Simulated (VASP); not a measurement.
# YZn (Pm-3m) in VASP: further runs, part 2 of 2

VASP 6.6.1.

### Step 3. Single point, PBEsol

This run uses another cell than the first one, of 19.37 Å³/atom.

The input, INCAR:

```
PREC     = Accurate       # precision mode
ENCUT    = 520            # plane-wave cutoff, eV
EDIFF    = 1E-6           # SCF threshold, eV
ISMEAR   = -1             # smearing method
SIGMA    = 0.05           # smearing width, eV
LREAL    = False          # projectors in reciprocal space
LASPH    = True           # aspherical terms in the spheres
NELM     = 60             # most SCF steps
ALGO     = Normal         # electronic algorithm
ISIF     = 2              # what is computed and relaxed
LWAVE    = False          # write WAVECAR
LCHARG   = True           # write CHGCAR
GGA      = PS             # functional
LELF     = True           # ELF
LVHAR    = True         
NBANDS   = 18             # bands
```

The input, KPOINTS:

```
Automatic mesh
0
Gamma
  14 14 14
```

The input, POSCAR:

```
YZn
1.0
    3.3837452428      0.0000000000      0.0000000000
    0.0000000000      3.3837452428      0.0000000000
    0.0000000000      0.0000000000      3.3837452428
Y Zn
1 1
Direct
    0.0000000000      0.0000000000      0.0000000000
    0.5000000000      0.5000000000      0.5000000000
```

Potentials or basis: VASP PAW PBE potentials, release 64 (Y_sv, Zn).

Command:

```
$ cat potpaw_PBE.64/Y_sv/POTCAR potpaw_PBE.64/Zn/POTCAR > POTCAR
$ mpirun -np 1 vasp_std > vasp.out
```

OUTCAR:

```text
PREC = Accurate
   ENCUT = 520
   EDIFF = 1E-6
   ISMEAR = -1
   LREAL = False
   LASPH = True
   NELM = 60
   ISIF = 2
   GGA = PS

 ion  position               nearest neighbor table
   1  0.000  0.000  0.000-   2 2.93   2 2.93   2 2.93   2 2.93   2 2.93   2 2.93   2 2.93   2 2.93

   2  0.500  0.500  0.500-   1 2.93   1 2.93   1 2.93   1 2.93   1 2.93   1 2.93   1 2.93   1 2.93

  LATTYP: Found a simple cubic cell.
 ALAT       =     3.3837452428

  Lattice vectors:

 A1 = (   3.3837452428,   0.0000000000,   0.0000000000)
 A2 = (   0.0000000000,   3.3837452428,   0.0000000000)
 A3 = (   0.0000000000,   0.0000000000,   3.3837452428)

Analysis of symmetry for initial positions (statically):
=====================================================================
 Subroutine PRICEL returns:
 Original cell was already a primitive cell.

 Routine SETGRP: Setting up the symmetry group for a
 simple cubic supercell.

 Subroutine GETGRP returns: Found 48 space group operations
 (whereof 48 operations were pure point group operations)
 out of a pool of 48 trial point group operations.

The static configuration has the point symmetry O_h .

Analysis of symmetry for dynamics (positions and initial velocities):
=====================================================================
 Subroutine PRICEL returns:
 Original cell was already a primitive cell.

 Routine SETGRP: Setting up the symmetry group for a
 simple cubic supercell.

 Subroutine GETGRP returns: Found 48 space group operations
 (whereof 48 operations were pure point group operations)
 out of a pool of 48 trial point group operations.

The dynamic configuration has the point symmetry O_h .

 Subroutine INISYM returns: Found 48 space group operations
 (whereof 48 operations are pure point group operations),
 and found     1 'primitive' translations

----------------------------------------------------------------------------------------

                                     Primitive cell

  volume of cell :      38.7430

  direct lattice vectors                    reciprocal lattice vectors
     3.383745243  0.000000000  0.000000000     0.295530523  0.000000000  0.000000000
     0.000000000  3.383745243  0.000000000     0.000000000  0.295530523  0.000000000
     0.000000000  0.000000000  3.383745243     0.000000000  0.000000000  0.295530523

  length of vectors
     3.383745243  3.383745243  3.383745243     0.295530523  0.295530523  0.295530523

  position of ions in fractional coordinates (direct lattice)
     0.000000000  0.000000000  0.000000000
     0.500000000  0.500000000  0.500000000

  ion indices of the primitive-cell ions
   primitive index   ion index
                 1           1
                 2           2

----------------------------------------------------------------------------------------

 KPOINTS: Automatic mesh

Automatic generation of k-mesh.
 Grid dimensions read from file:
 generate k-points for:   14   14   14

 Generating k-lattice:

  Cartesian coordinates                     Fractional coordinates (reciprocal lattice)
     0.021109323  0.000000000  0.000000000     0.071428571  0.000000000  0.000000000
     0.000000000  0.021109323  0.000000000     0.000000000  0.071428571  0.000000000
     0.000000000  0.000000000  0.021109323     0.000000000  0.000000000  0.071428571

  Length of vectors
     0.021109323  0.021109323  0.021109323

  Shift w.r.t. Gamma in fractional coordinates (k-lattice)
     0.000000000  0.000000000  0.000000000

 Subroutine IBZKPT returns following result:
 ===========================================

 Found    120 irreducible k-points:

 Following reciprocal coordinates:
            Coordinates               Weight
  0.000000  0.000000  0.000000      1.000000
  0.071429  0.000000  0.000000      6.000000
  0.142857  0.000000  0.000000      6.000000
  0.214286  0.000000  0.000000      6.000000
  0.285714  0.000000  0.000000      6.000000
  0.357143  0.000000  0.000000      6.000000
[... 16 lines left out ...]
  0.285714  0.214286  0.000000     24.000000
  0.357143  0.214286  0.000000     24.000000
 [... further k-points ...]
   k-points           NKPTS =    120   k-points in BZ     NKDIM =    120   number of bands    NBANDS=     18
   number of dos      NEDOS =    301   number of ions     NIONS =      2
   total plane-waves  NPLWV =  21952
   dimension x,y,z NGX =    28 NGY =   28 NGZ =   28
   dimension x,y,z NGXF=    56 NGYF=   56 NGZF=   56
   ions per type =               1   1
   NGX,Y,Z   is equivalent  to a cutoff of  13.76, 13.76, 13.76 a.u.
   NGXF,Y,Z  is equivalent  to a cutoff of  27.51, 27.51, 27.51 a.u.
 SYSTEM =  unknown system
   PREC   = accura    normal or accurate (medium, high low for compatibility)
   ISTART =      0    job   : 0-new  1-cont  2-samecut
   ICHARG =      2    charge: 1-file 2-atom 10-const
   ISPIN  =      1    spin polarized calculation?
   LNONCOLLINEAR =      F non collinear calculations
   LSORBIT =      F    spin-orbit coupling
   LASPH  =      T    aspherical Exc in radial PAW
   ENCUT  =  520.0 eV  38.22 Ry    6.18 a.u.   6.29  6.29  6.29*2*pi/ulx,y,z
   NELM   =     60;   NELMIN=  2; NELMDL= -5     # of ELM steps
   EDIFF  = 0.1E-05   stopping-criterion for ELM
   LREAL  =      F    real-space projection
   EDIFFG = 0.1E-04   stopping-criterion for IOM
   NSW    =      0    number of steps for IOM
   IBRION =     -1    ionic relax: 0-MD 1-quasi-New 2-CG
   NFREE  =      0    steps in history (QN), initial steepest desc. (CG)
   ISIF   =      2    stress and relaxation
   ISYM   =      2    0-nonsym 1-usesym 2-fastsym
   POTIM  = 0.5000    time-step for ionic-motion
   TEBEG  =    0.0;   TEEND  =   0.0 temperature during run
   PSTRESS=    0.0 pullay stress
   NELECT =      23.0000    total number of electrons
   NUPDOWN=      -1.0000    fix difference up-down
   EMIN   =  10.00;   EMAX   =-10.00  energy-range for DOS
   EFERMI =   0.00;   METHOD = LEGACY
   ISMEAR =    -1;   SIGMA  =   0.05  broadening in eV -4-tet -1-fermi 0-gaus
   EFERMI_NEDOS =   21; number of points for ismear=-14 and -15
   IALGO  =     38    algorithm
   IMIX   =      4    mixing-type and parameters
     AMIX     =   0.40;   BMIX     =  1.00
     AMIX_MAG =   1.60;   BMIX_MAG =  1.00
  volume/ion in A,a.u.               =      19.37       130.73
  Fermi-wavevector in a.u.,A,eV,Ry     =   1.375899  2.600071 25.757150  1.893097
  Thomas-Fermi vector in A             =   2.501193
   LORBIT       =      0    0 simple, 1 ext, 2 COOP (PROOUT), +10 PAW based schemes
   GGA     = PS    functional components
   LHFCALC =     F    Hartree Fock is set to
   AEXX    =    0.0000 exact exchange contribution
   IVDW    =     0    specifies the selected vdW correction
   LEPSILON=     F    determine dielectric tensor
   LRPA    =     F    only Hartree local field effects (RPA)
 non-spin polarized calculation
  energy-cutoff  :      520.00
  volume of cell :       38.74
 maximum number of plane-waves:      1064
 NGX is ok and might be reduce to    28
   NGX = 13   NGY = 13   NGZ = 13

 number of electron      22.9999991 magnetization

 Free energy of the ion-electron system (eV)
  ---------------------------------------------------
  ext. energy  EPLUGINS =         0.00000000
  ---------------------------------------------------
  free energy    TOTEN  =        -8.99766053 eV

  energy without entropy =       -8.97755484  energy(sigma->0) =       -8.98760769

 E-fermi :   3.9686     XC(G=0): -11.2372

 val. band max:        3.9685421840   @ k =   0.1429   0.1429   0.1429
 cond. band min:       3.9871250568   @ k =   0.2143   0.0714   0.0000
 fundamental gap:      0.0185828728
 Fermi energy:         3.9685801745

 k-point     1 :       0.0000    0.0000    0.0000
  band No.  band energies     occupation
      1     -38.1942      2.00000
      2     -18.0306      2.00000
      3     -18.0306      2.00000
      4     -18.0306      2.00000
      5      -3.6720      2.00000
      6      -3.4587      2.00000
[... 10 lines left out ...]
     17       9.3321      0.00000
     18       9.3321      0.00000
[... 463 lines left out ...]
 k-point    24 :       0.3571    0.2143    0.0000
  band No.  band energies     occupation
      1     -38.1359      2.00000
      2     -18.4896      2.00000
      3     -18.2126      2.00000
      4     -17.9662      2.00000
      5      -3.3476      2.00000
      6      -3.2916      2.00000
[... 10 lines left out ...]
     17      11.6435      0.00000
     18      13.7837      0.00000

 [... further k-points ...]

------------------------ aborting loop because EDIFF is reached ----------------------------------------

  FORCE on cell =-STRESS in cart. coord.  units (eV):
  Direction    XX          YY          ZZ          XY          YZ          ZX
  --------------------------------------------------------------------------------------
  -------------------------------------------------------------------------------------
  Total        2.4038612      2.4038612      2.4038612      0.0000000      0.0000000     -0.0000000
  in kB       99.4092961     99.4092961     99.4092961      0.0000000      0.0000000     -0.0000000
  external PRESSURE =      99.4092961 kB  Pullay stress =       0.0000000 kB

 VOLUME and BASIS-vectors are now :
 -----------------------------------------------------------------------------
  energy-cutoff  :      520.00
  volume of cell :       38.74
      direct lattice vectors                 reciprocal lattice vectors
     3.383745243  0.000000000  0.000000000     0.295530523  0.000000000  0.000000000
     0.000000000  3.383745243  0.000000000     0.000000000  0.295530523  0.000000000
     0.000000000  0.000000000  3.383745243     0.000000000  0.000000000  0.295530523

 POSITION                                       TOTAL-FORCE (eV/Angst)
 -----------------------------------------------------------------------------------
      0.00000      0.00000      0.00000         0.000000      0.000000      0.000000
      1.69187      1.69187      1.69187         0.000000      0.000000      0.000000
 -----------------------------------------------------------------------------------
    total drift:                                0.000000      0.000000      0.000000

  FREE ENERGIE OF THE ION-ELECTRON SYSTEM (eV)
  ---------------------------------------------------
  free  energy   TOTEN  =        -8.9976605310 eV

  energy  without entropy=       -8.9775548450  energy(sigma->0) =       -8.98760769
```

Wall time 47 s (1 thread of Intel Xeon 6975P-C (Granite Rapids), shared host); peak memory 0.23 GiB.

What came out:

```yaml
Free_energy: -8.9977 eV
Pressure: 9.9 GPa
Band_gap_on_the_k_mesh: zero (an odd number of electrons rules out a gap without spin polarisation)
```

Caveat: the cell stands under pressure; the PAW data sets were made with another functional, which shifts forces and pressure a little.

### Step 4. Single point, PBEsol

This run uses another cell than the first one, of 19.98 Å³/atom.

The input, INCAR:

```
SYSTEM = YZn
ALGO     = Normal         ! electronic algorithm
EDIFF    = 1E-7           ! SCF threshold, eV
ENCUT    = 520            ! plane-wave cutoff, eV
GGA      = PS             ! functional
ISIF     = 2              ! what is computed and relaxed
ISMEAR   = -1             ! smearing method
LASPH    = .TRUE.         ! aspherical terms in the spheres
LCHARG   = .FALSE.        ! write CHGCAR
LREAL    = .FALSE.        ! projectors in reciprocal space
LWAVE    = .FALSE.        ! write WAVECAR
NBANDS   = 18             ! bands
NELM     = 60             ! most SCF steps
PREC     = Accurate       ! precision mode
SIGMA    = 0.05           ! smearing width, eV
```

The input, KPOINTS:

```
k-points
0
G
  14 14 14
  0 0 0
```

The input, POSCAR:

```
YZn
1.0
    3.4185310039      0.0000000000      0.0000000000
    0.0000000000      3.4185310039      0.0000000000
    0.0000000000      0.0000000000      3.4185310039
Y Zn
1 1
Direct
    0.0000000000      0.0000000000      0.0000000000
    0.5000000000      0.5000000000      0.5000000000
```

Command:

```
$ cat potpaw_PBE.64/Y_sv/POTCAR potpaw_PBE.64/Zn/POTCAR > POTCAR
$ mpirun -np 1 vasp_std > vasp.out
```

Wall time 48 s (1 thread of Intel Xeon 6975P-C (Granite Rapids), shared host); peak memory 0.24 GiB.

The run converged. Its results:

* Free energy: -9.0611 eV
* Pressure: 7.0 GPa
* Band gap on the k mesh: zero (an odd number of electrons rules out a gap without spin polarisation)

Levels at points of the mesh, in eV from the Fermi level:
```csv
k point,band 8,band 9,band 10,band 11,band 12,band 13,band 14,band 15,band 16,band 17
"(0.00, 0.00, 0.00)",-7.06,-7.06,-7.06,-0.13,-0.13,4.88,4.88,4.88,5.23,5.23
"(0.50, 0.00, 0.00)",-7.09,-7.04,-4.08,-3.64,0.33,1.50,1.50,5.01,6.48,8.16
"(0.50, 0.50, 0.00)",-7.18,-6.89,-4.25,-0.02,-0.02,0.27,3.14,3.14,6.44,7.47
"(0.50, 0.50, 0.50)",-6.88,-6.88,-2.26,-2.26,-2.26,-0.20,6.08,6.08,6.08,6.62
```

Caveat: the cell stands under pressure; the PAW data sets were made with another functional, which shifts forces and pressure a little.

### Step 5. Overview

```csv
cell,gap on the mesh (eV),pressure (GPa)
"a = 3.333 Å, 2 atoms",none,14.9
"a = 3.384 Å, 2 atoms",none,9.9
"a = 3.419 Å, 2 atoms",none,7.0
```

Alike in all rows: task single point; level PBEsol; potentials or basis VASP PAW PBE potentials, release 64 (Y_sv, Zn); no spin polarisation; k mesh 14 × 14 × 14; cutoff (eV) 520; smearing fermi-dirac 0.05 eV.

Caveats: the cell stands under pressure; the PAW data sets were made with another functional, which shifts forces and pressure a little.

Total energies depend on the potentials used, so only differences within one code and one set of settings carry meaning.
